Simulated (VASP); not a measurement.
# H4BrN (P-43m) in VASP: notebook

H4BrN is run at these levels: r2SCAN; tasks: single point.

Program: VASP 6.6.1. These are calculated values, not measurements. Logs are shortened: lines on timing, memory, paths and dates and some standing lists are left out, and cuts for length are marked.

## (1) The cell of the first run

It takes space group P-43m (No. 215, cubic). The conventional cell has a = 3.972 Å, b = 3.972 Å, c = 3.972 Å, α = 90.00°, β = 90.00°, γ = 90.00°. Within 1.4 Å of H (site symmetry 3m) lie 1 N at 1.03 Å. Within 3.3 Å of Br (site symmetry -43m) lie 16 H at 2.41 to 3.24 Å. Within 1.4 Å of N (site symmetry -43m) lie 4 H at 1.03 Å.

## (2) Single point, r2SCAN

POSCAR reads:

```
H4BrN
1.0
    3.9717838200      0.0000000000      0.0000000000
    0.0000000000      3.9717838200      0.0000000000
    0.0000000000      0.0000000000      3.9717838200
H Br N
4 1 1
Direct
    0.1499657215      0.1499657215      0.1499657215
    0.1499657215      0.8500342785      0.8500342785
    0.8500342785      0.8500342785      0.1499657215
    0.8500342785      0.1499657215      0.8500342785
    0.5000000000      0.5000000000      0.5000000000
    0.0000000000      0.0000000000      0.0000000000
```

INCAR.step1 reads:

```
PREC = Accurate ; ENCUT = 520
ISMEAR = -1 ; SIGMA = 0.02
LREAL = F ; LASPH = T
NELM = 60 ; NBANDS = 17
GGA = PE ; ALGO = Normal
EDIFF = 1E-4 ; LWAVE = T
LCHARG = F
```

INCAR.step2 reads:

```
PREC = Accurate ; ENCUT = 520
EDIFF = 1E-7 ; ISMEAR = -1
SIGMA = 0.02 ; LREAL = F
LASPH = T ; NELM = 60
ALGO = Normal ; ISIF = 2
LWAVE = F ; LCHARG = T
METAGGA = R2SCAN ; LMIXTAU = T
LELF = T ; LVHAR = T
NBANDS = 17 ; ISTART = 1
```

KPOINTS reads:

```
Automatic mesh
0
Gamma
  8 8 8
```

Potentials or basis: VASP PAW PBE potentials, release 64 (H, Br, N).

Launch:

```console
$ cat potpaw_PBE.64/H/POTCAR potpaw_PBE.64/Br/POTCAR potpaw_PBE.64/N/POTCAR > POTCAR
$ cp INCAR.step1 INCAR
$ mpirun -np 1 vasp_std > vasp.out
$ cp INCAR.step2 INCAR
$ mpirun -np 1 vasp_std > vasp.out
```

OUTCAR:

```text
PREC = Accurate
   ENCUT = 520
   EDIFF = 1E-7
   ISMEAR = -1
   LREAL = F
   LASPH = T
   NELM = 60
   ISIF = 2
   METAGGA = R2SCAN
   ISTART = 1

 ion  position               nearest neighbor table
   1  0.150  0.150  0.150-   6 1.03
   2  0.150  0.850  0.850-   6 1.03
   3  0.850  0.850  0.150-   6 1.03
   4  0.850  0.150  0.850-   6 1.03
   5  0.500  0.500  0.500-
   6  0.000  0.000  0.000-   1 1.03   2 1.03   3 1.03   4 1.03

  LATTYP: Found a simple cubic cell.
 ALAT       =     3.9717838200

  Lattice vectors:

 A1 = (   3.9717838200,   0.0000000000,   0.0000000000)
 A2 = (   0.0000000000,   3.9717838200,   0.0000000000)
 A3 = (   0.0000000000,   0.0000000000,   3.9717838200)

Analysis of symmetry for initial positions (statically):
=====================================================================
 Subroutine PRICEL returns:
 Original cell was already a primitive cell.

 Routine SETGRP: Setting up the symmetry group for a
 simple cubic supercell.

 Subroutine GETGRP returns: Found 24 space group operations
 (whereof 24 operations were pure point group operations)
 out of a pool of 48 trial point group operations.

The static configuration has the point symmetry T_d .

Analysis of symmetry for dynamics (positions and initial velocities):
=====================================================================
 Subroutine PRICEL returns:
 Original cell was already a primitive cell.

 Routine SETGRP: Setting up the symmetry group for a
 simple cubic supercell.

 Subroutine GETGRP returns: Found 24 space group operations
 (whereof 24 operations were pure point group operations)
 out of a pool of 48 trial point group operations.

The dynamic configuration has the point symmetry T_d .

 Subroutine INISYM returns: Found 24 space group operations
 (whereof 24 operations are pure point group operations),
 and found     1 'primitive' translations

----------------------------------------------------------------------------------------

                                     Primitive cell

  volume of cell :      62.6552

  direct lattice vectors                    reciprocal lattice vectors
     3.971783820  0.000000000  0.000000000     0.251776040  0.000000000  0.000000000
     0.000000000  3.971783820  0.000000000     0.000000000  0.251776040  0.000000000
     0.000000000  0.000000000  3.971783820     0.000000000  0.000000000  0.251776040

  length of vectors
     3.971783820  3.971783820  3.971783820     0.251776040  0.251776040  0.251776040

  position of ions in fractional coordinates (direct lattice)
     0.149965722  0.149965722  0.149965722
     0.149965722  0.850034278  0.850034278
     0.850034278  0.850034278  0.149965722
     0.850034278  0.149965722  0.850034278
     0.500000000  0.500000000  0.500000000
     0.000000000  0.000000000  0.000000000

  ion indices of the primitive-cell ions
   primitive index   ion index
                 1           1
                 2           2
                 3           3
                 4           4
                 5           5
                 6           6

----------------------------------------------------------------------------------------

 KPOINTS: Automatic mesh

Automatic generation of k-mesh.
 Grid dimensions read from file:
 generate k-points for:    8    8    8

 Generating k-lattice:

  Cartesian coordinates                     Fractional coordinates (reciprocal lattice)
     0.031472005  0.000000000  0.000000000     0.125000000  0.000000000  0.000000000
     0.000000000  0.031472005  0.000000000     0.000000000  0.125000000  0.000000000
     0.000000000  0.000000000  0.031472005     0.000000000  0.000000000  0.125000000

  Length of vectors
     0.031472005  0.031472005  0.031472005

  Shift w.r.t. Gamma in fractional coordinates (k-lattice)
     0.000000000  0.000000000  0.000000000

 Subroutine IBZKPT returns following result:
 ===========================================

 Found     35 irreducible k-points:

 Following reciprocal coordinates:
            Coordinates               Weight
  0.000000  0.000000  0.000000      1.000000
  0.125000  0.000000  0.000000      6.000000
  0.250000  0.000000  0.000000      6.000000
  0.375000  0.000000  0.000000      6.000000
  0.500000  0.000000  0.000000      3.000000
  0.125000  0.125000  0.000000     12.000000
[... 16 lines left out ...]
  0.375000  0.375000  0.125000     24.000000
  0.500000  0.375000  0.125000     24.000000
 [... further k-points ...]
   k-points           NKPTS =     35   k-points in BZ     NKDIM =     35   number of bands    NBANDS=     17
   number of dos      NEDOS =    301   number of ions     NIONS =      6
   total plane-waves  NPLWV =  27000
   dimension x,y,z NGX =    30 NGY =   30 NGZ =   30
   dimension x,y,z NGXF=    60 NGYF=   60 NGZF=   60
   ions per type =               4   1   1
   NGX,Y,Z   is equivalent  to a cutoff of  12.56, 12.56, 12.56 a.u.
   NGXF,Y,Z  is equivalent  to a cutoff of  25.11, 25.11, 25.11 a.u.
 SYSTEM =  unknown system
   PREC   = accura    normal or accurate (medium, high low for compatibility)
   ISTART =      1    job   : 0-new  1-cont  2-samecut
   ICHARG =      0    charge: 1-file 2-atom 10-const
   ISPIN  =      1    spin polarized calculation?
   LNONCOLLINEAR =      F non collinear calculations
   LSORBIT =      F    spin-orbit coupling
   LASPH  =      T    aspherical Exc in radial PAW
   ENCUT  =  520.0 eV  38.22 Ry    6.18 a.u.   7.38  7.38  7.38*2*pi/ulx,y,z
   NELM   =     60;   NELMIN=  2; NELMDL=  0     # of ELM steps
   EDIFF  = 0.1E-06   stopping-criterion for ELM
   LREAL  =      F    real-space projection
   EDIFFG = 0.1E-05   stopping-criterion for IOM
   NSW    =      0    number of steps for IOM
   IBRION =     -1    ionic relax: 0-MD 1-quasi-New 2-CG
   NFREE  =      0    steps in history (QN), initial steepest desc. (CG)
   ISIF   =      2    stress and relaxation
   ISYM   =      2    0-nonsym 1-usesym 2-fastsym
   POTIM  = 0.5000    time-step for ionic-motion
   TEBEG  =    0.0;   TEEND  =   0.0 temperature during run
   PSTRESS=    0.0 pullay stress
   NELECT =      16.0000    total number of electrons
   NUPDOWN=      -1.0000    fix difference up-down
   EMIN   =  10.00;   EMAX   =-10.00  energy-range for DOS
   EFERMI =   0.00;   METHOD = LEGACY
   ISMEAR =    -1;   SIGMA  =   0.02  broadening in eV -4-tet -1-fermi 0-gaus
   EFERMI_NEDOS =   21; number of points for ismear=-14 and -15
   IALGO  =     38    algorithm
   IMIX   =      4    mixing-type and parameters
     AMIX     =   0.40;   BMIX     =  1.00
     AMIX_MAG =   1.60;   BMIX_MAG =  1.00
  volume/ion in A,a.u.               =      10.44        70.47
  Fermi-wavevector in a.u.,A,eV,Ry     =   1.038634  1.962734 14.677430  1.078761
  Thomas-Fermi vector in A             =   2.173127
   LORBIT       =      0    0 simple, 1 ext, 2 COOP (PROOUT), +10 PAW based schemes
   METAGGA = R2SCAN    functional components
   LHFCALC =     F    Hartree Fock is set to
   AEXX    =    0.0000 exact exchange contribution
   IVDW    =     0    specifies the selected vdW correction
   LEPSILON=     F    determine dielectric tensor
   LRPA    =     F    only Hartree local field effects (RPA)
 non-spin polarized calculation
  energy-cutoff  :      520.00
  volume of cell :       62.66
 maximum number of plane-waves:      1743
 NGX is ok and might be reduce to    30
   NGX = 15   NGY = 15   NGZ = 15

 number of electron      15.9999992 magnetization

 Free energy of the ion-electron system (eV)
  ---------------------------------------------------
  ext. energy  EPLUGINS =         0.00000000
  ---------------------------------------------------
  free energy    TOTEN  =       -39.70067435 eV

  energy without entropy =      -39.70067435  energy(sigma->0) =      -39.70067435

 E-fermi :  -0.1170     XC(G=0):  -8.7669

 val. band max:       -0.6165802142   @ k =   0.5000   0.5000   0.0000
 cond. band min:       4.3078552802   @ k =   0.0000   0.0000   0.0000
 fundamental gap:      4.9244354944
 Fermi energy:        -0.1169854388

 k-point     1 :       0.0000    0.0000    0.0000
  band No.  band energies     occupation
      1     -19.8917      2.00000
      2     -13.7700      2.00000
      3      -8.3515      2.00000
      4      -8.3515      2.00000
      5      -8.3515      2.00000
      6      -0.6832      2.00000
[... 9 lines left out ...]
     16      15.2915      0.00000
     17      15.2915      0.00000

 k-point     2 :       0.1250    0.0000    0.0000
  band No.  band energies     occupation
      1     -19.8791      2.00000
      2     -13.7774      2.00000
      3      -8.3608      2.00000
      4      -8.3385      2.00000
      5      -8.3385      2.00000
      6      -1.0369      2.00000
[... 9 lines left out ...]
     16      14.5836      0.00000
     17      14.5836      0.00000

 k-point     3 :       0.2500    0.0000    0.0000
  band No.  band energies     occupation
      1     -19.8490      2.00000
      2     -13.7968      2.00000
      3      -8.3766      2.00000
      4      -8.3068      2.00000
      5      -8.3068      2.00000
      6      -1.7395      2.00000
[... 9 lines left out ...]
     16      13.4614      0.00000
     17      13.4615      0.00000

 k-point     4 :       0.3750    0.0000    0.0000
  band No.  band energies     occupation
      1     -19.8182      2.00000
      2     -13.8184      2.00000
      3      -8.3820      2.00000
      4      -8.2748      2.00000
      5      -8.2748      2.00000
      6      -2.3211      2.00000
[... 9 lines left out ...]
     16      12.5966      0.00000
     17      12.5966      0.00000

 k-point     5 :       0.5000    0.0000    0.0000
  band No.  band energies     occupation
      1     -19.8054      2.00000
      2     -13.8280      2.00000
      3      -8.3809      2.00000
      4      -8.2614      2.00000
      5      -8.2614      2.00000
      6      -2.5399      2.00000
[... 9 lines left out ...]
     16      12.2642      0.00000
     17      12.2642      0.00000

 k-point     6 :       0.1250    0.1250    0.0000
  band No.  band energies     occupation
      1     -19.8674      2.00000
      2     -13.7790      2.00000
      3      -8.4112      2.00000
      4      -8.3290      2.00000
      5      -8.2979      2.00000
      6      -1.1679      2.00000
[... 9 lines left out ...]
     16      14.0138      0.00000
     17      14.6194      0.00000
[... 281 lines left out ...]
 k-point    21 :       0.3750    0.2500    0.1250
  band No.  band energies     occupation
      1     -19.7803      2.00000
      2     -13.7001      2.00000
      3      -8.5894      2.00000
      4      -8.4431      2.00000
      5      -8.2715      2.00000
      6      -1.9541      2.00000
[... 9 lines left out ...]
     16      13.5240      0.00000
     17      14.5628      0.00000

 k-point    22 :       0.5000    0.2500    0.1250
  band No.  band energies     occupation
      1     -19.7701      2.00000
      2     -13.6858      2.00000
      3      -8.5942      2.00000
      4      -8.4886      2.00000
      5      -8.2661      2.00000
      6      -2.0855      2.00000
[... 9 lines left out ...]
     16      13.5400      0.00000
     17      14.4514      0.00000

 k-point    23 :       0.3750    0.3750    0.1250
  band No.  band energies     occupation
      1     -19.7593      2.00000
      2     -13.6323      2.00000
      3      -8.6728      2.00000
      4      -8.5833      2.00000
      5      -8.2441      2.00000
      6      -1.8131      2.00000
[... 9 lines left out ...]
     16      14.2599      0.00000
     17      15.0868      0.00000

 k-point    24 :       0.5000    0.3750    0.1250
  band No.  band energies     occupation
      1     -19.7506      2.00000
      2     -13.6035      2.00000
      3      -8.6891      2.00000
      4      -8.6599      2.00000
      5      -8.2326      2.00000
      6      -1.8445      2.00000
[... 9 lines left out ...]
     16      14.0431      0.00000
     17      15.7508      0.00000

 [... further k-points ...]

------------------------ aborting loop because EDIFF is reached ----------------------------------------

  FORCE on cell =-STRESS in cart. coord.  units (eV):
  Direction    XX          YY          ZZ          XY          YZ          ZX
  --------------------------------------------------------------------------------------
  -------------------------------------------------------------------------------------
  Total        0.3576913      0.3576913      0.3576913     -0.0000000      0.0000000      0.0000000
  in kB        9.1466520      9.1466520      9.1466520     -0.0000000      0.0000000      0.0000000
  external PRESSURE =       9.1466520 kB  Pullay stress =       0.0000000 kB

 VOLUME and BASIS-vectors are now :
 -----------------------------------------------------------------------------
  energy-cutoff  :      520.00
  volume of cell :       62.66
      direct lattice vectors                 reciprocal lattice vectors
     3.971783820  0.000000000  0.000000000     0.251776040  0.000000000  0.000000000
     0.000000000  3.971783820  0.000000000     0.000000000  0.251776040  0.000000000
     0.000000000  0.000000000  3.971783820     0.000000000  0.000000000  0.251776040

 POSITION                                       TOTAL-FORCE (eV/Angst)
 -----------------------------------------------------------------------------------
      0.59563      0.59563      0.59563         0.034877      0.034877      0.034877
      0.59563      3.37615      3.37615         0.034877     -0.034877     -0.034877
      3.37615      3.37615      0.59563        -0.034877     -0.034877      0.034877
      3.37615      0.59563      3.37615        -0.034877      0.034877     -0.034877
      1.98589      1.98589      1.98589         0.000000      0.000000      0.000000
      0.00000      0.00000      0.00000         0.000000      0.000000     -0.000000
 -----------------------------------------------------------------------------------
    total drift:                               -0.000000     -0.000000      0.000000

  FREE ENERGIE OF THE ION-ELECTRON SYSTEM (eV)
  ---------------------------------------------------
  free  energy   TOTEN  =       -39.7006743458 eV

  energy  without entropy=      -39.7006743458  energy(sigma->0) =      -39.70067435
```

Run time: 87 s. Hardware: 1 thread of Intel Xeon 6975P-C (Granite Rapids), shared host; peak memory 0.19 GiB.

Results:

```
Free energy            : -39.7007 eV
Pressure               : 0.9 GPa
Largest force          : 0.060 eV/Å
Band gap on the k mesh : 4.92 eV (least direct gap 4.99 eV)
```

Forces in eV/Å, atoms in the order of the input:
```
H    0.035  0.035  0.035
H    0.035 -0.035 -0.035
H   -0.035 -0.035  0.035
H   -0.035  0.035 -0.035
Br   0.000  0.000  0.000
N    0.000  0.000  0.000
```

Caveat: the PAW data sets were made with another functional, which shifts forces and pressure a little. A k mesh can miss the band edges.

## (3) Single point, r2SCAN

This run uses another cell than the first one, of 10.66 Å³/atom.

POSCAR reads:

```
H4BrN
1.0
    3.9991763000      0.0000000000      0.0000000000
    0.0000000000      3.9991763000      0.0000000000
    0.0000000000      0.0000000000      3.9991763000
H Br N
4 1 1
Direct
    0.1489463835      0.1489463835      0.1489463835
    0.1489463835      0.8510536165      0.8510536165
    0.8510536165      0.8510536165      0.1489463835
    0.8510536165      0.1489463835      0.8510536165
    0.5000000000      0.5000000000      0.5000000000
    0.0000000000      0.0000000000      0.0000000000
```

INCAR.step1 reads:

```
SYSTEM = H4BrN
ALGO = Normal
EDIFF = 1E-4
ENCUT = 520
GGA = PE
ISMEAR = -1
LASPH = .True.
LCHARG = .False.
LREAL = .False.
LWAVE = .True.
NBANDS = 17
NELM = 60
PREC = Accurate
SIGMA = 0.02
```

INCAR.step2 reads:

```
SYSTEM = H4BrN
ALGO = Normal
EDIFF = 1E-7
ENCUT = 520
ISIF = 2
ISMEAR = -1
ISTART = 1
LASPH = .True.
LCHARG = .False.
LMIXTAU = .True.
LREAL = .False.
LWAVE = .False.
METAGGA = R2SCAN
NBANDS = 17
NELM = 60
PREC = Accurate
SIGMA = 0.02
```

KPOINTS reads:

```
k-points
0
Gamma
  8 8 8
  0 0 0
```

Potentials or basis: VASP PAW PBE potentials, release 64 (H, Br, N).

Launch:

```console
$ cat potpaw_PBE.64/H/POTCAR potpaw_PBE.64/Br/POTCAR potpaw_PBE.64/N/POTCAR > POTCAR
$ cp INCAR.step1 INCAR
$ mpirun -np 1 vasp_std > vasp.out
$ cp INCAR.step2 INCAR
$ mpirun -np 1 vasp_std > vasp.out
```

Wall time 88 s (1 thread of Intel Xeon 6975P-C (Granite Rapids), shared host); peak memory 0.19 GiB.

Results (log left out):

```
Free energy            : -39.7058 eV
Pressure               : 0.4 GPa
Largest force          : 0.057 eV/Å
Band gap on the k mesh : 4.83 eV (least direct gap 4.90 eV)
```

Forces on the atoms (eV/Å):
```
H    0.033  0.033  0.033
H    0.033 -0.033 -0.033
H   -0.033 -0.033  0.033
H   -0.033  0.033 -0.033
Br   0.000  0.000  0.000
N    0.000  0.000  0.000
```

Levels at points of the mesh, in eV from the valence-band top:
```tsv
k point	band 4	band 5	band 6	band 7	band 8	band 9	band 10	band 11	band 12	band 13
(0.00, 0.00, 0.00)	-7.78	-7.78	-0.07	-0.07	-0.07	4.83	7.51	7.51	10.48	10.48
(0.50, 0.00, 0.00)	-7.69	-7.69	-1.87	-0.20	-0.20	7.80	8.80	9.64	10.12	10.24
(0.50, 0.50, 0.00)	-8.15	-7.60	-1.05	-1.05	0.00	6.18	7.25	8.71	8.71	11.68
(0.50, 0.50, 0.50)	-8.00	-8.00	-1.45	-1.45	-1.45	8.52	8.52	8.52	10.98	10.98
```

Caveat: the PAW data sets were made with another functional, which shifts forces and pressure a little. A k mesh can miss the band edges.
